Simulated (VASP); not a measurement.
# HfWC2 (R-3m) in VASP: single point with PBEsol

Aim: the single point of HfWC2 with PBEsol.

Program: VASP 6.6.1. These are calculated values, not measurements. Logs are shortened: lines on timing, memory, paths and dates and some standing lists are left out, and cuts for length are marked.

**1. The cell of the first run**

Symmetry: R-3m, No. 166, trigonal system. The conventional cell has a = 3.125 Å, b = 3.125 Å, c = 15.858 Å, α = 90.00°, β = 90.00°, γ = 120.00°. Within 2.9 Å of Hf (site symmetry -3m) lie 6 C at 2.19 Å. W (site symmetry -3m) has 6 C at 2.28 Å within 3.0 Å. Within 2.9 Å of C (site symmetry 3m) lie 3 Hf at 2.19 Å and 3 W at 2.28 Å.

**2. Single point, PBEsol (strained)**

File INCAR:

```
SYSTEM = HfWC2
PREC     = Accurate       ! precision mode
ENCUT    = 520            ! plane-wave cutoff, eV
EDIFF    = 1E-7           ! SCF threshold, eV
ISMEAR   = 0              ! smearing method
SIGMA    = 0.1            ! smearing width, eV
LREAL    = .FALSE.        ! projectors in reciprocal space
LASPH    = .TRUE.         ! aspherical terms in the spheres
NELM     = 100            ! most SCF steps
ALGO     = Normal         ! electronic algorithm
ISIF     = 2              ! what is computed and relaxed
LWAVE    = .FALSE.        ! write WAVECAR
LCHARG   = .FALSE.        ! write CHGCAR
GGA      = PS             ! functional
NBANDS   = 24             ! bands
```

File KPOINTS:

```
Automatic mesh
0
G
  15 15 15
  0 0 0
```

File POSCAR:

```
HfWC2
1.0
    1.5626697637      0.9022078087      5.2860547860
   -1.5626697637      0.9022078087      5.2860547860
    0.0000000000     -1.8044156175      5.2860547860
Hf W C
1 1 2
Direct
    0.0000000000      0.0000000000      0.0000000000
    0.5000000000      0.5000000000      0.5000000000
    0.2547947399      0.2547947399      0.2547947399
    0.7452052601      0.7452052601      0.7452052601
```

Potentials or basis: VASP PAW PBE potentials, release 64 (Hf_pv, W_sv, C).

On the command line:

```bash
$ cat potpaw_PBE.64/Hf_pv/POTCAR potpaw_PBE.64/W_sv/POTCAR potpaw_PBE.64/C/POTCAR > POTCAR
$ mpirun -np 1 vasp_std > vasp.out
```

OUTCAR:

```text
SYSTEM = HfWC2
   PREC = Accurate
   ENCUT = 520
   EDIFF = 1E-7
   ISMEAR = 0
   LREAL = .FALSE.
   LASPH = .TRUE.
   NELM = 100
   ISIF = 2
   GGA = PS

 ion  position               nearest neighbor table
   1  0.000  0.000  0.000-   4 2.19   4 2.19   3 2.19   3 2.19   4 2.19   3 2.19   2 3.20   2 3.20
                             2 3.20   2 3.20   2 3.20   2 3.20
   2  0.500  0.500  0.500-   3 2.28   3 2.28   4 2.28   4 2.28   3 2.28   4 2.28   1 3.20   1 3.20
                             1 3.20   1 3.20   1 3.20   1 3.20
   3  0.255  0.255  0.255-   1 2.19   1 2.19   1 2.19   2 2.28   2 2.28   2 2.28
   4  0.745  0.745  0.745-   1 2.19   1 2.19   1 2.19   2 2.28   2 2.28   2 2.28

  LATTYP: Found a trigonal (rhomboedric) cell.
 ALAT       =     5.5855430283
 COS(alpha) =     0.8434570152

  Lattice vectors:

 A1 = (   1.5626697637,   0.9022078087,   5.2860547860)
 A2 = (  -1.5626697637,   0.9022078087,   5.2860547860)
 A3 = (   0.0000000000,  -1.8044156175,   5.2860547860)

Analysis of symmetry for initial positions (statically):
=====================================================================
 Subroutine PRICEL returns:
 Original cell was already a primitive cell.

 Routine SETGRP: Setting up the symmetry group for a
 trigonal (rhombohedral) supercell.

 Subroutine GETGRP returns: Found 12 space group operations
 (whereof 12 operations were pure point group operations)
 out of a pool of 12 trial point group operations.

The static configuration has the point symmetry D_3d.

Analysis of symmetry for dynamics (positions and initial velocities):
=====================================================================
 Subroutine PRICEL returns:
 Original cell was already a primitive cell.

 Routine SETGRP: Setting up the symmetry group for a
 trigonal (rhombohedral) supercell.

 Subroutine GETGRP returns: Found 12 space group operations
 (whereof 12 operations were pure point group operations)
 out of a pool of 12 trial point group operations.

The dynamic configuration has the point symmetry D_3d.

 Subroutine INISYM returns: Found 12 space group operations
 (whereof 12 operations are pure point group operations),
 and found     1 'primitive' translations

----------------------------------------------------------------------------------------

                                     Primitive cell

  volume of cell :      44.7154

  direct lattice vectors                    reciprocal lattice vectors
     1.562669764  0.902207809  5.286054786     0.319965236  0.184732015  0.063059001
    -1.562669764  0.902207809  5.286054786    -0.319965236  0.184732015  0.063059001
     0.000000000 -1.804415617  5.286054786     0.000000000 -0.369464030  0.063059001

  length of vectors
     5.585543028  5.585543028  5.585543028     0.374806760  0.374806760  0.374806760

  position of ions in fractional coordinates (direct lattice)
     0.000000000  0.000000000  0.000000000
     0.500000000  0.500000000  0.500000000
     0.254794740  0.254794740  0.254794740
     0.745205260  0.745205260  0.745205260

  ion indices of the primitive-cell ions
   primitive index   ion index
                 1           1
                 2           2
                 3           3
                 4           4

----------------------------------------------------------------------------------------

 KPOINTS: Automatic mesh

Automatic generation of k-mesh.
 Grid dimensions read from file:
 generate k-points for:   15   15   15

 Generating k-lattice:

  Cartesian coordinates                     Fractional coordinates (reciprocal lattice)
     0.021331016  0.012315468  0.004203933     0.066666667 -0.000000000  0.000000000
    -0.021331016  0.012315468  0.004203933    -0.000000000  0.066666667  0.000000000
     0.000000000 -0.024630935  0.004203933     0.000000000  0.000000000  0.066666667

  Length of vectors
     0.024987117  0.024987117  0.024987117

  Shift w.r.t. Gamma in fractional coordinates (k-lattice)
     0.000000000  0.000000000  0.000000000

 Subroutine IBZKPT returns following result:
 ===========================================

 Found    344 irreducible k-points:

 Following reciprocal coordinates:
            Coordinates               Weight
  0.000000  0.000000  0.000000      1.000000
  0.066667  0.000000  0.000000      6.000000
  0.133333  0.000000  0.000000      6.000000
  0.200000  0.000000  0.000000      6.000000
  0.266667  0.000000  0.000000      6.000000
  0.333333  0.000000  0.000000      6.000000
[... 16 lines left out ...]
  0.133333  0.133333  0.000000      6.000000
  0.200000  0.133333  0.000000     12.000000
 [... further k-points ...]
   k-points           NKPTS =    344   k-points in BZ     NKDIM =    344   number of bands    NBANDS=     24
   number of dos      NEDOS =    301   number of ions     NIONS =      4
   total plane-waves  NPLWV =  74088
   dimension x,y,z NGX =    42 NGY =   42 NGZ =   42
   dimension x,y,z NGXF=    84 NGYF=   84 NGZF=   84
   ions per type =               1   1   2
   NGX,Y,Z   is equivalent  to a cutoff of  12.50, 12.50, 12.50 a.u.
   NGXF,Y,Z  is equivalent  to a cutoff of  25.00, 25.00, 25.00 a.u.
 SYSTEM =  HfWC2
   PREC   = accura    normal or accurate (medium, high low for compatibility)
   ISTART =      0    job   : 0-new  1-cont  2-samecut
   ICHARG =      2    charge: 1-file 2-atom 10-const
   ISPIN  =      1    spin polarized calculation?
   LNONCOLLINEAR =      F non collinear calculations
   LSORBIT =      F    spin-orbit coupling
   LASPH  =      T    aspherical Exc in radial PAW
   ENCUT  =  520.0 eV  38.22 Ry    6.18 a.u.  10.39 10.39 10.39*2*pi/ulx,y,z
   NELM   =    100;   NELMIN=  2; NELMDL= -5     # of ELM steps
   EDIFF  = 0.1E-06   stopping-criterion for ELM
   LREAL  =      F    real-space projection
   EDIFFG = 0.1E-05   stopping-criterion for IOM
   NSW    =      0    number of steps for IOM
   IBRION =     -1    ionic relax: 0-MD 1-quasi-New 2-CG
   NFREE  =      0    steps in history (QN), initial steepest desc. (CG)
   ISIF   =      2    stress and relaxation
   ISYM   =      2    0-nonsym 1-usesym 2-fastsym
   POTIM  = 0.5000    time-step for ionic-motion
   TEBEG  =    0.0;   TEEND  =   0.0 temperature during run
   PSTRESS=    0.0 pullay stress
   NELECT =      32.0000    total number of electrons
   NUPDOWN=      -1.0000    fix difference up-down
   EMIN   =  10.00;   EMAX   =-10.00  energy-range for DOS
   EFERMI =   0.00;   METHOD = LEGACY
   ISMEAR =     0;   SIGMA  =   0.10  broadening in eV -4-tet -1-fermi 0-gaus
   EFERMI_NEDOS =   21; number of points for ismear=-14 and -15
   IALGO  =     38    algorithm
   IMIX   =      4    mixing-type and parameters
     AMIX     =   0.40;   BMIX     =  1.00
     AMIX_MAG =   1.60;   BMIX_MAG =  1.00
  volume/ion in A,a.u.               =      11.18        75.44
  Fermi-wavevector in a.u.,A,eV,Ry     =   1.464331  2.767184 29.174500  2.144265
  Thomas-Fermi vector in A             =   2.580320
   LORBIT       =      0    0 simple, 1 ext, 2 COOP (PROOUT), +10 PAW based schemes
   GGA     = PS    functional components
   LHFCALC =     F    Hartree Fock is set to
   AEXX    =    0.0000 exact exchange contribution
   IVDW    =     0    specifies the selected vdW correction
   LEPSILON=     F    determine dielectric tensor
   LRPA    =     F    only Hartree local field effects (RPA)
 non-spin polarized calculation
 Gauss-broadening in eV      SIGMA  =   0.10
  energy-cutoff  :      520.00
  volume of cell :       44.72
 maximum number of plane-waves:      1221
 NGX is ok and might be reduce to    42
   NGX = 21   NGY = 21   NGZ = 21

 number of electron      31.9999998 magnetization

 Free energy of the ion-electron system (eV)
  ---------------------------------------------------
  ext. energy  EPLUGINS =         0.00000000
  ---------------------------------------------------
  free energy    TOTEN  =       -45.22072154 eV

  energy without entropy =      -45.21501910  energy(sigma->0) =      -45.21787032

 E-fermi :   9.2237     XC(G=0): -13.2686

 val. band max:        9.2133430950   @ k =   0.0667   0.0000   0.0000
 cond. band min:       9.2239805058   @ k =  -0.4667   0.4667   0.2667
 fundamental gap:      0.0106374107
 Fermi energy:         9.2237025498

 k-point     1 :       0.0000    0.0000    0.0000
  band No.  band energies     occupation
      1     -65.7641      2.00000
      2     -29.9153      2.00000
      3     -29.7924      2.00000
      4     -29.7924      2.00000
      5     -21.2224      2.00000
      6     -20.6463      2.00000
[... 16 lines left out ...]
     23      13.6962      0.00000
     24      15.2988      0.00000

 k-point     2 :       0.0667    0.0000    0.0000
  band No.  band energies     occupation
      1     -65.7631      2.00000
      2     -29.9122      2.00000
      3     -29.8094      2.00000
      4     -29.7964      2.00000
      5     -21.2155      2.00000
      6     -20.6888      2.00000
[... 16 lines left out ...]
     23      13.5798      0.00000
     24      15.7645      0.00000

 k-point     3 :       0.1333    0.0000    0.0000
  band No.  band energies     occupation
      1     -65.7605      2.00000
      2     -29.9035      2.00000
      3     -29.8574      2.00000
      4     -29.8076      2.00000
      5     -21.1961      2.00000
      6     -20.8069      2.00000
[... 16 lines left out ...]
     23      13.3773      0.00000
     24      16.6707      0.00000

 k-point     4 :       0.2000    0.0000    0.0000
  band No.  band energies     occupation
      1     -65.7567      2.00000
      2     -29.9275      2.00000
      3     -29.8906      2.00000
      4     -29.8241      2.00000
      5     -21.1674      2.00000
      6     -20.9758      2.00000
[... 16 lines left out ...]
     23      13.8064      0.00000
     24      16.6666      0.00000

 k-point     5 :       0.2667    0.0000    0.0000
  band No.  band energies     occupation
      1     -65.7523      2.00000
      2     -30.0069      2.00000
      3     -29.8759      2.00000
      4     -29.8430      2.00000
      5     -21.1672      2.00000
      6     -21.1302      2.00000
[... 451 lines left out ...]
 k-point    22 :      -0.0667    0.0667    0.0000
  band No.  band energies     occupation
      1     -65.7613      2.00000
      2     -29.9064      2.00000
      3     -29.8414      2.00000
      4     -29.8045      2.00000
      5     -21.2020      2.00000
      6     -20.7676      2.00000
[... 16 lines left out ...]
     23      13.5830      0.00000
     24      16.3950      0.00000

 k-point    23 :       0.1333    0.1333    0.0000
  band No.  band energies     occupation
      1     -65.7605      2.00000
      2     -29.9033      2.00000
      3     -29.8574      2.00000
      4     -29.8076      2.00000
      5     -21.1972      2.00000
      6     -20.8067      2.00000
[... 16 lines left out ...]
     23      13.6477      0.00000
     24      16.6387      0.00000

 k-point    24 :       0.2000    0.1333    0.0000
  band No.  band energies     occupation
      1     -65.7581      2.00000
      2     -29.8989      2.00000
      3     -29.8953      2.00000
      4     -29.8200      2.00000
      5     -21.1795      2.00000
      6     -20.9069      2.00000
[... 16 lines left out ...]
     23      13.8532      0.00000
     24      16.9269      0.00000

 [... further k-points ...]
[... 5 lines left out ...]
  --------------------------------------------------------------------------------------
  -------------------------------------------------------------------------------------
  Total        0.7787363      0.7787363     -2.9797288      0.0000000      0.0000000      0.0000000
  in kB       27.9025753     27.9025753   -106.7654226      0.0000000      0.0000000      0.0000000
  external PRESSURE =     -16.9867573 kB  Pullay stress =       0.0000000 kB

 VOLUME and BASIS-vectors are now :
 -----------------------------------------------------------------------------
  energy-cutoff  :      520.00
  volume of cell :       44.72
      direct lattice vectors                 reciprocal lattice vectors
     1.562669764  0.902207809  5.286054786     0.319965236  0.184732015  0.063059001
    -1.562669764  0.902207809  5.286054786    -0.319965236  0.184732015  0.063059001
     0.000000000 -1.804415617  5.286054786     0.000000000 -0.369464030  0.063059001

 POSITION                                       TOTAL-FORCE (eV/Angst)
 -----------------------------------------------------------------------------------
      0.00000      0.00000      0.00000        -0.000000     -0.000000      0.000000
      0.00000     -0.00000      7.92908         0.000000     -0.000000     -0.000000
      0.00000     -0.00000      4.04058        -0.000000      0.000000     -3.113320
      0.00000     -0.00000     11.81759        -0.000000     -0.000000      3.113320
 -----------------------------------------------------------------------------------
    total drift:                                0.000000      0.000000     -0.000000

  FREE ENERGIE OF THE ION-ELECTRON SYSTEM (eV)
  ---------------------------------------------------
  free  energy   TOTEN  =       -45.2207215381 eV

  energy  without entropy=      -45.2150190954  energy(sigma->0) =      -45.21787032
```

It took 18 min on 1 thread of Intel Xeon Platinum 8259CL at 2.50GHz (Skylake/Cascade Lake), shared host; peak memory 0.55 GiB.

What came out:

- Free energy: -45.2207 eV
- Pressure: -1.7 GPa
- Largest force: 3.113 eV/Å
- Band gap on the k mesh: zero (bands 16 and 17 overlap by 1.52 eV)

Forces in eV/Å, atoms in the order of the input:
```
Hf   0.000  0.000  0.000
W    0.000  0.000  0.000
C    0.000  0.000 -3.113
C    0.000  0.000  3.113
```

Stress tensor (GPa, compression positive):
```
  2.79   0.00   0.00
  0.00   2.79   0.00
  0.00   0.00 -10.68
```

Caveat: the cell differs from its parent crystal (strained); the PAW data sets were made with another functional, which shifts forces and pressure a little; spin-orbit coupling is left out, which moves the levels of the heavy elements.
